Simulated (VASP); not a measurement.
# Settings for GaSb: energy and pressure at two fixed cells

GaSb, R3m (no. 160), 2 atoms in the cell. CX exchange with PBE correlation; PAW potentials Sb, Ga_d (PBE set). VASP 6.6.1.

Wanted: energy difference within 1 meV/atom; pressure within 0.1 GPa; forces within 0.005 eV/Å; gap on the mesh within 0.01 eV.

Second cell: the displaced cell, volume scaled by 1.03.

The series start from ENCUT (eV): 520; k mesh: 6 x 6 x 6; PREC and ADDGRID: Accurate; LASPH: yes; EDIFF (eV): 1e-7; ALGO and mixing: Normal; LREAL: no; GGA_COMPAT: no. Each series keeps the choices made before it, and each single choice may use up half of a tolerance. Times cover all steps of a run.

## ENCUT (eV)

| ENCUT (eV) | Energy difference (meV/atom) | Pressure (GPa) | Forces, largest deviation (eV/Å) | Gap on the mesh (eV) | Time (s) |
|---|---|---|---|---|---|
| 300 | 8.1 | -0.88 | 0.0001 | 0.070 | 17 |
| 350 | 8.2 | -0.94 | 0.0001 | 0.070 | 22 |
| 400 | 8.1 | -0.99 | 0.0001 | 0.069 | 25 |
| 450 | 8.1 | -0.88 | 0.0002 | 0.069 | 27 |
| 520 | 8.1 | -0.80 | 0.0001 | 0.068 | 25 |
| 600 | 8.0 | -0.81 | 0.0002 | 0.068 | 37 |
| 700 | 8.0 | -0.80 | 0.0000 | 0.068 | 49 |
| 800 (reference) | 8.0 | -0.79 | 0.0000 | 0.068 | 59 |

Chosen: 520, the loosest value from which every tighter one stays within half of the tolerance.

## k mesh

| k mesh | Energy difference (meV/atom) | Pressure (GPa) | Forces, largest deviation (eV/Å) | Gap on the mesh (eV) | Time (s) |
|---|---|---|---|---|---|
| 4 x 4 x 4 | 4.5 | -0.13 | 0.0491 | 0.058 | 18 |
| 6 x 6 x 6 | 8.1 | -0.80 | 0.0122 | 0.068 | 25 |
| 10 x 10 x 10 (reference) | 8.7 | -0.91 | 0.0000 | 0.071 | 74 |

Chosen: 10 x 10 x 10; the next looser run is off by more than half of the tolerance, so convergence isn't shown beyond this value.

## PREC and ADDGRID

| PREC and ADDGRID | Energy difference (meV/atom) | Pressure (GPa) | Forces, largest deviation (eV/Å) | Gap on the mesh (eV) | Time (s) |
|---|---|---|---|---|---|
| Low | 7.5 | -0.75 | 0.0062 | 0.069 | 32 |
| Normal | 8.7 | -0.92 | 0.0001 | 0.071 | 30 |
| Accurate | 8.7 | -0.91 | 0.0000 | 0.071 | 74 |
| Accurate, ADDGRID (reference) | 8.7 | -0.91 | 0.0000 | 0.071 | 66 |

Chosen: Normal.

## LASPH

| LASPH | Energy difference (meV/atom) | Pressure (GPa) | Forces, largest deviation (eV/Å) | Gap on the mesh (eV) | Time (s) |
|---|---|---|---|---|---|
| no | 8.7 | -0.93 | 0.0015 | 0.071 | 27 |
| yes (reference) | 8.7 | -0.92 | 0.0000 | 0.071 | 30 |

Chosen: no.

## EDIFF (eV)

| EDIFF (eV) | Energy difference (meV/atom) | Pressure (GPa) | Forces, largest deviation (eV/Å) | Gap on the mesh (eV) | Time (s) |
|---|---|---|---|---|---|
| 0.0001 | 8.7 | -0.99 | 0.0001 | 0.072 | 22 |
| 1e-5 | 8.7 | -0.95 | 0.0000 | 0.071 | 26 |
| 1e-6 | 8.7 | -0.95 | 0.0000 | 0.071 | 27 |
| 1e-7 | 8.7 | -0.93 | 0.0000 | 0.071 | 27 |
| 1e-8 (reference) | 8.7 | -0.93 | 0.0000 | 0.071 | 31 |

Chosen: 1e-5.

## ALGO and mixing

| ALGO and mixing | Energy difference (meV/atom) | Pressure (GPa) | Forces, largest deviation (eV/Å) | Gap on the mesh (eV) | Time (s) |
|---|---|---|---|---|---|
| Normal | 8.7 | -0.95 | 0.0000 | 0.071 | 26 |
| Fast | 8.7 | -1.13 | 0.0002 | 0.071 | 29 |
| All | 8.7 | -0.93 | 0.0000 | 0.071 | 27 |
| Damped, TIME 0.4 | 8.7 | -0.93 | 0.0000 | 0.071 | 29 |

Chosen: Normal; no other choice that stays within half of the tolerance saves 30 % of the time.

All of these runs have EDIFF = 1e-5, as chosen above.

## LREAL

| LREAL | Energy difference (meV/atom) | Pressure (GPa) | Forces, largest deviation (eV/Å) | Gap on the mesh (eV) | Time (s) |
|---|---|---|---|---|---|
| no | 8.7 | -0.95 | 0.0000 | 0.071 | 26 |
| Auto | 8.5 | -0.92 | 0.0015 | 0.072 | 44 |

Chosen: no.

## GGA_COMPAT

| GGA_COMPAT | Energy difference (meV/atom) | Pressure (GPa) | Forces, largest deviation (eV/Å) | Gap on the mesh (eV) | Time (s) |
|---|---|---|---|---|---|
| no | 8.7 | -0.95 | 0.0000 | 0.071 | 26 |
| yes | 8.7 | -0.95 | 0.0000 | 0.071 | 38 |

Chosen: no.

## All choices together

| Input | Energy difference (meV/atom) | Pressure (GPa) | Forces, largest deviation (eV/Å) | Gap on the mesh (eV) | Time (s) |
|---|---|---|---|---|---|
| program defaults, coarse mesh (naive) | -2.9 | 0.67 | 0.0758 | 0.059 | 2.6 |
| chosen settings | 8.7 | -0.95 | 0.0014 | 0.071 | 26 |
| reference settings throughout | 8.6 | -0.91 | 0.0000 | 0.071 | 200 |

The chosen settings stay within the tolerance of the reference run, but the reference itself isn't shown to be converged in: k mesh.

Values of the reference run: Forces: 0.208, 0.208, 0.208, -0.208, -0.208, -0.208 eV/Å.

## The input

INCAR:
```
SYSTEM = GaSb
PREC     = Normal         ! precision mode
ENCUT    = 520            ! plane-wave cutoff, eV
EDIFF    = 1E-5           ! SCF threshold, eV
ISMEAR   = 0              ! smearing method
SIGMA    = 0.02           ! smearing width, eV
LREAL    = .False.        ! projectors in reciprocal space
LASPH    = .False.        ! aspherical terms in the spheres
GGA_COMPAT= .False.      
ALGO     = Normal         ! electronic algorithm
NELM     = 150            ! most SCF steps
ISIF     = 2              ! what is computed and relaxed
LWAVE    = .False.        ! write WAVECAR
LCHARG   = .False.        ! write CHGCAR
GGA      = CX             ! functional
NBANDS   = 16             ! bands
KPAR     = 2             
```

KPOINTS:
```
Automatic mesh
0
Gamma
  10 10 10
  0 0 0
```

POSCAR.step1:
```
GaSb
1.0
    0.0000000000      3.0892890986      3.0892890986
    3.0892890986      0.0000000000      3.0892890986
    3.0892890986      3.0892890986      0.0000000000
Sb Ga
1 1
Direct
    0.7500000000      0.7500000000      0.7500000000
    0.0047184600      0.0047184600      0.0047184600
```

POSCAR.step2:
```
GaSb
1.0
    0.0000000000      3.0590000000      3.0590000000
    3.0590000000      0.0000000000      3.0590000000
    3.0590000000      3.0590000000      0.0000000000
Sb Ga
1 1
Direct
    0.7500000000      0.7500000000      0.7500000000
    0.0047184600      0.0047184600      0.0047184600
```

Commands (each step's output is kept before the next begins):
```
cat potpaw_PBE.64/Sb/POTCAR potpaw_PBE.64/Ga_d/POTCAR > POTCAR
cp POSCAR.step1 POSCAR
mpirun -np 2 vasp_std > vasp.out
rm WAVECAR CHG
cp POSCAR.step2 POSCAR
mpirun -np 2 vasp_std > vasp.out
```

Limits: One atom is displaced by 0.05 Å on purpose; pressure, forces and gap belong to that cell (POSCAR.step2), and the energy difference is that of POSCAR.step1 less this one.

The chosen input took VASP 6.6.1 26 s on 2 cores (Intel Xeon Platinum 8375C @ 2.90GHz (Ice Lake)), a shared host.

## An input that fails: cutoff far too low

It runs to its end, but against the unchanged starting input it is off by 31.4 meV/atom in the energy difference, 163.08 GPa in the pressure, 0.0024 eV/Å in the forces, 0.186 eV in the gap on the mesh.

Changes against the starting input:
```
(all steps)
- ENCUT = 520
+ ENCUT = 150
```
